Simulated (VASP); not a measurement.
# AlN: convergence, electron localisation function

AlN, P6_3mc (no. 186), 4 atoms in the cell. R2SCAN, electron localisation function; PAW potentials Al, N (PBE set). VASP 6.6.1.

Wanted: ELF at bond middles within 0.01; largest ELF outside the core and semicore shells within 0.02.

POSCAR:
```
AlN
1.0
    3.1130000000      0.0000000000      0.0000000000
   -1.5565000000      2.6959370820      0.0000000000
    0.0000000000      0.0000000000      4.9810000000
Al N
2 2
Direct
    0.6666666667      0.3333333333      0.5000000000
    0.3333333333      0.6666666667      0.0000000000
    0.6666666667      0.3333333333      0.8800000000
    0.3333333333      0.6666666667      0.3800000000
```

The series start from Cutoff ENCUT (eV): 500; k mesh: 8 × 8 × 4; PREC: Accurate; SCF threshold EDIFF (eV): 1e-6. Each series keeps the choices made before it, and each single choice may use up half of a tolerance.

## Cutoff ENCUT (eV)

| Cutoff ENCUT (eV) | ELF at bond middles, largest deviation | Largest ELF outside the core and semicore shells | SCF iterations |
|---|---|---|---|
| 300 | 0.004 | 0.885 | 20 |
| 400 | 0.004 | 0.882 | 23 |
| 500 | 0.000 | 0.885 | 24 |
| 700 (reference) | 0.000 | 0.883 | 23 |

Chosen: 300, the loosest value from which every tighter one stays within half of the tolerance.

## k mesh

| k mesh | ELF at bond middles, largest deviation | Largest ELF outside the core and semicore shells | SCF iterations | Time (s) |
|---|---|---|---|---|
| 4 × 4 × 2 | 0.001 | 0.885 | 20 | 6.5 |
| 6 × 6 × 3 | 0.001 | 0.885 | 20 | 9.2 |
| 8 × 8 × 4 | 0.000 | 0.885 | 20 | 16 |
| 10 × 10 × 6 | 0.001 | 0.885 | 20 | 25 |
| 14 × 14 × 8 (reference) | 0.000 | 0.885 | 20 | 50 |

Chosen: 4 × 4 × 2.

## PREC

| PREC | ELF at bond middles, largest deviation | Largest ELF outside the core and semicore shells | SCF iterations | Time (s) |
|---|---|---|---|---|
| Normal | 0.012 | 0.903 | 23 | 5.9 |
| Accurate (reference) | 0.000 | 0.885 | 20 | 6.5 |

Chosen: Accurate; the one before it in the list is off by more than half of the tolerance.

## SCF threshold EDIFF (eV)

| SCF threshold EDIFF (eV) | ELF at bond middles, largest deviation | Largest ELF outside the core and semicore shells | SCF iterations | Time (s) |
|---|---|---|---|---|
| 0.001 | 0.000 | 0.885 | 14 | 4.9 |
| 0.0001 | 0.000 | 0.885 | 17 | 5.7 |
| 1e-6 (reference) | 0.000 | 0.885 | 20 | 6.5 |

Chosen: 0.001.

## All choices together

| Input | ELF at bond middles, largest deviation | Largest ELF outside the core and semicore shells |
|---|---|---|
| program defaults, k points 0.5 per Å apart (naive) | 0.013 | 0.885 |
| chosen settings | 0.005 | 0.885 |
| reference settings throughout | 0.000 | 0.883 |

The tolerance is met.

Values of the reference run: ELF at bond middles: 0.8674.

## The input

INCAR:
```
SYSTEM = AlN
ALGO = Normal
EDIFF = 0.001
ENCUT = 300
ISMEAR = 0
LASPH = .True.
LCHARG = .False.
LELF = .True.
LMIXTAU = .True.
LREAL = .False.
LWAVE = .False.
METAGGA = R2SCAN
NBANDS = 16
NELM = 120
NPAR = 1
PREC = Accurate
SIGMA = 0.02
```

KPOINTS:
```
Automatic mesh
0
Gamma
  4 4 2
  0 0 0
```

Commands:
```
cat potpaw_PBE.64/Al/POTCAR potpaw_PBE.64/N/POTCAR > POTCAR
mpirun -np 4 vasp_std > vasp.out
```

The chosen input took VASP 6.6.1 4.9 s on 4 cores (Intel Xeon Platinum 8259CL @ 2.50GHz (Skylake/Cascade Lake)), a shared host.

## An input that fails: ELF asked with k-point parallelism

VASP's message: ELF: KPAR>1 not implemented, sorry.

Changes against the starting input:
```
+ KPAR = 2
```
